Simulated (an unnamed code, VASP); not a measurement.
# TiS2: VASP beside the unnamed code, part 2 of 2

Wanted: the spread between two codes on one cell, functional and k mesh. The structure shown is the start of the unnamed-code relaxation below; VASP solves that cell, so the two are compared at the walk's first step.

VASP 6.6.1 and the unnamed code.

So far. Step 4 (Comparison): The forces differ by 5.3 meV/Å r.m.s., which is 6.6 % of the r.m.s. force of 0.081 eV/Å (both taken over all components).

## (6) VASP: single point, PBE with D3(BJ), start cell, pair 2

Level of this step: PBE with D3(BJ), no spin polarisation; plane waves and PAW (S, Ti_sv) (VASP).

The same cell, functional, mesh and smearing now go to VASP, with its own data sets.

The input, INCAR:

```
SYSTEM = TiS2
PREC = Accurate
ENCUT = 400
EDIFF = 1E-06
NELM = 120
ISMEAR = 1
SIGMA = 0.2
LREAL = .FALSE.
ALGO = Normal
GGA = PE
IVDW = 12
NBANDS = 18
LASPH = .TRUE.
LORBIT = 11
LWAVE = .FALSE.
LCHARG = .FALSE.
ISIF = 2
GGA_COMPAT = .FALSE.
KPAR = 2
```

The input, POSCAR:

```
TiS2
1.0
    3.3655870000      0.0000000000      0.0000000000
   -1.6827940000      2.9146840000      0.0000000000
    0.0000000000      0.0000000000      5.3574490000
S Ti
2 1
Direct
    0.3333334896      0.6666667810      0.2624291897
    0.6666668076      0.3333332190      0.7375709969
    0.0000000000      0.0000000000      0.0000000000
```

The input, KPOINTS:

```
Automatic mesh
0
Gamma
15 15 8
0 0 0
```

PAW data sets: S and Ti_sv (PBE family, release 64).

Run with:

```bash
> mpirun -np 2 vasp_std
```

Numbers of over 12 decimals in the logs are rounded to 6 here.

Log:

```text
[... set-up lines as in an earlier step ...]
 entering main loop
       N       E                     dE             d eps       ncg     rms          rms(c)
DAV:   1     0.185778837938E+03    0.18578E+03   -0.10199E+04  6920   0.114E+03
DAV:   2    -0.538088436106E+01   -0.19116E+03   -0.18587E+03  7410   0.320E+02
DAV:   3    -0.227438982684E+02   -0.17363E+02   -0.16945E+02  9592   0.942E+01
DAV:   4    -0.233536120734E+02   -0.60971E+00   -0.60868E+00  9278   0.168E+01
[...]
DAV:  13    -0.198208510152E+02   -0.25916E-04   -0.15457E-04  7676   0.940E-02    0.512E-02
DAV:  14    -0.198208328465E+02    0.18169E-04   -0.65967E-05  9150   0.536E-02    0.988E-03
DAV:  15    -0.198208332146E+02   -0.36813E-06   -0.16918E-06  5538   0.112E-02
   1 F= -.21086673E+02 E0= -.21087475E+02  d E =0.240625E-02
```

From OUTCAR (step 6):

```text
 Edisp (eV)   -1.26584

  Total       0.19610     0.19610     1.03864    -0.00000     0.00000     0.00000
  in kB       5.97840     5.97840    31.66393    -0.00000     0.00000     0.00000
  external pressure =       14.54 kB  Pullay stress =        0.00 kB

 POSITION                                       TOTAL-FORCE (eV/Angst)
 -----------------------------------------------------------------------------------
      0.00000      1.94312      1.40595         0.000000      0.000000      0.173152
      1.68279      0.97156      3.95150        -0.000000     -0.000000     -0.173152
      0.00000      0.00000      0.00000         0.000000      0.000000      0.000000
 -----------------------------------------------------------------------------------
    total drift:                               -0.000484     -0.000000     -0.000462

  FREE ENERGIE OF THE ION-ELECTRON SYSTEM (eV)
  ---------------------------------------------------
  free  energy   TOTEN  =       -21.0866725387 eV

  energy  without entropy=      -21.0890787867  energy(sigma->0) =      -21.08747462

[... 1 part as in an earlier step ...]

[... 2 further parts left out ...]
[key lines of the parts left out:]
E-fermi :   6.5161
```

The run ends at a pressure of 1.45 GPa, with forces up to 0.17 eV/Å.

## (7) Side by side

Forces (eV/Å; atoms numbered as in POSCAR):

```csv
atom,"unnamed code x, y, z","VASP x, y, z"
S1,"0.000, 0.000, 0.162","0.000, 0.000, 0.173"
S2,"0.000, 0.000, -0.162","0.000, 0.000, -0.173"
Ti3,"0.000, 0.000, 0.000","0.000, 0.000, 0.000"
```

The forces differ by 5.4 meV/Å r.m.s., which is 6.6 % of the r.m.s. force of 0.082 eV/Å (both taken over all components).

## (8) the unnamed code: relaxation, PBE with D3(BJ)

The two programs are compared at the cell with which this relaxation starts, whose forces are those of its first step. The cell compared in this pair holds 53.01 Å³, against 52.55 Å³ for the pair before.

The structure compared here is the start of the unnamed-code relaxation; VASP solves that cell, so the two are compared at the walk's first step.

The input, input.yaml:

```yaml
crystal:
  lattice:
    - [3.3628550825, 0.0, 0.0]
    - [-1.6814275413, 2.9123179307, 0.0]
    - [0.0, 0.0, 5.4126808583]
  atoms:
    - { symbol: S, position: [0.3333333332, 0.6666666668, 0.2605038637] }
    - { symbol: S, position: [0.6666666668, 0.3333333332, 0.7394961363] }
    - { symbol: Ti, position: [0.0, 0.0, 0.0] }
kpoints:
  mp_grid: { grid: [15, 15, 8] }
hamiltonian:
  xc: pbe
  dispersion: d3bj
  pseudopotentials: { kind: paw, paw: { folder: soft_1 } }
scf:
  occupations: { method: methfessel_paxton, width: 0.2 }
output:
  forces: true
  stress: true
  eigenvalues: true
relax:
  adjacent_minimum: "off"
  f_tol: 0.001
  max_steps: 60
  cell: { stress_tol: 0.01, fix: [c, angles] }
```

Run with:

```bash
> dft run input.yaml --threads 4 --pin off --max-ram 10240MiB --backend cpu --events-out ev --progress --plain --runs-dir out
```

Log:

```text
[...]
Crystal: 3 atoms, lattice volume = 53.010 Å³
Basis set: ecut = 420 eV, 1087 PW (Γ), exchange–correlation on 48×48×80 points (8 copies of the dense FFT grid, shifted against one another)
Bands: 16, of which v1, the nominal top of the filled ones, is band 12 counted from 1 (11 counted from 0)
Symmetry: 4 space group operations
k-points: 488 of 1800
[...]
--- Relaxed structure (4 steps of the walk, 4 accepted, 1 SCFs on fresh bases) ---
[...]
cell:  # Å, volume = 53.0964 Å³
    - [3.365587, 2.8890981966115494e-11, 0]
    - [-1.682794, 2.914684, 0]
    - [0, 0, 5.4126808583]
  atoms:
    - { symbol: S, position: [0.333333, 0.666667, 0.262429] }
    - { symbol: S, position: [0.666667, 0.333333, 0.737571] }
    - { symbol: Ti, position: [0, 0, 0] }
[key lines of the parts left out:]
SCF converged after 7 iterations
Free energy (F): -4308.838088 eV
Fermi energy:    8.914602 eV
P = ⅓ Tr σ = 0.4452 GPa (4.452 kbar)
```

Elapsed: 69 s, on 4 threads of Intel Xeon at 2.50GHz (Skylake/Cascade Lake), shared host; peak memory 0.7 GiB.

## (9) VASP: single point, PBE with D3(BJ), start cell, pair 3

The same cell, functional, mesh and smearing now go to VASP, with its own data sets.

INCAR is that of step 6.

The input, POSCAR:

```
TiS2
1.0
    3.3628550000      0.0000000000      0.0000000000
   -1.6814280000      2.9123180000      0.0000000000
    0.0000000000      0.0000000000      5.4126810000
S Ti
2 1
Direct
    0.3333333752      0.6666665522      0.2605038058
    0.6666669221      0.3333334478      0.7394961942
    0.0000000000      0.0000000000      0.0000000000
```

KPOINTS is that of step 6.

Run with:

```bash
> mpirun -np 2 vasp_std
```

Log:

```text
[... set-up lines as in an earlier step ...]
 entering main loop
       N       E                     dE             d eps       ncg     rms          rms(c)
DAV:   1     0.188172273490E+03    0.18817E+03   -0.10217E+04  6922   0.114E+03
DAV:   2    -0.546739040213E+01   -0.19364E+03   -0.18860E+03  7482   0.322E+02
DAV:   3    -0.227992767574E+02   -0.17332E+02   -0.17001E+02  9606   0.943E+01
DAV:   4    -0.233816823467E+02   -0.58241E+00   -0.58155E+00  9140   0.165E+01
[...]
DAV:  13    -0.198388789855E+02   -0.28756E-04   -0.15796E-04  7682   0.944E-02    0.538E-02
DAV:  14    -0.198388586840E+02    0.20302E-04   -0.73994E-05  9184   0.567E-02    0.104E-02
DAV:  15    -0.198388591705E+02   -0.48649E-06   -0.20129E-06  6360   0.119E-02
   1 F= -.21092751E+02 E0= -.21093583E+02  d E =0.249614E-02
```

OUTCAR, selected parts (step 9):

```text
 Edisp (eV)   -1.25389

  Total       0.19296     0.19296     0.78721    -0.00000     0.00000     0.00000
  in kB       5.83213     5.83213    23.79255    -0.00000     0.00000     0.00000
  external pressure =       11.82 kB  Pullay stress =        0.00 kB

 POSITION                                       TOTAL-FORCE (eV/Angst)
 -----------------------------------------------------------------------------------
     -0.00000      1.94154      1.41002         0.000000      0.000000      0.175215
      1.68143      0.97077      4.00266        -0.000000     -0.000000     -0.175215
      0.00000      0.00000      0.00000         0.000000      0.000000      0.000000
 -----------------------------------------------------------------------------------
    total drift:                               -0.000485     -0.000000     -0.000000

  FREE ENERGIE OF THE ION-ELECTRON SYSTEM (eV)
  ---------------------------------------------------
  free  energy   TOTEN  =       -21.0927510738 eV

  energy  without entropy=      -21.0952472126  energy(sigma->0) =      -21.09358312

[... 1 part as in an earlier step ...]

[... 2 further parts left out ...]
[key lines of the parts left out:]
E-fermi :   6.3929
```

The run ends at a pressure of 1.18 GPa, with forces up to 0.18 eV/Å.

## (10) Differences

Forces (eV/Å; atoms numbered as in POSCAR):

```csv
atom,"unnamed code x, y, z","VASP x, y, z"
S1,"0.000, 0.000, 0.164","0.000, 0.000, 0.175"
S2,"0.000, 0.000, -0.164","0.000, 0.000, -0.175"
Ti3,"0.000, 0.000, 0.000","0.000, 0.000, 0.000"
```

The forces differ by 5.5 meV/Å r.m.s., which is 6.7 % of the r.m.s. force of 0.083 eV/Å (both taken over all components).

## (11) What came out

- r.m.s. force difference (single point, PBE with D3(BJ), start cell, pair 1): 5.3 meV/Å
- r.m.s. force difference (single point, PBE with D3(BJ), start cell, pair 2): 5.4 meV/Å
- r.m.s. force difference (single point, PBE with D3(BJ), start cell, pair 3): 5.5 meV/Å

What this shows: The r.m.s. force difference is 5.5 meV/Å (single point, PBE with D3(BJ), start cell, pair 3), within the 12 meV/Å picked in this series as the mark of a large difference. 8 further pairs of this series are not shown here. How closely two codes agree says nothing of how well the functional describes the real material.

[Lines on the potential files, build, host, timing and source positions are cut from VASP's logs without a mark.]

[Logs are printed without paths, hosts, clocks, repeated set-up lines and the standing remarks that a program may print on its own settings, such as how far it seeks lower states.]

[Hosts, paths, dates, database ids (printed as entryN), source tags and the programs' standing remarks are cut or masked in the printed files.]

[VASP runs that did not converge can be left out without a line of their own.]
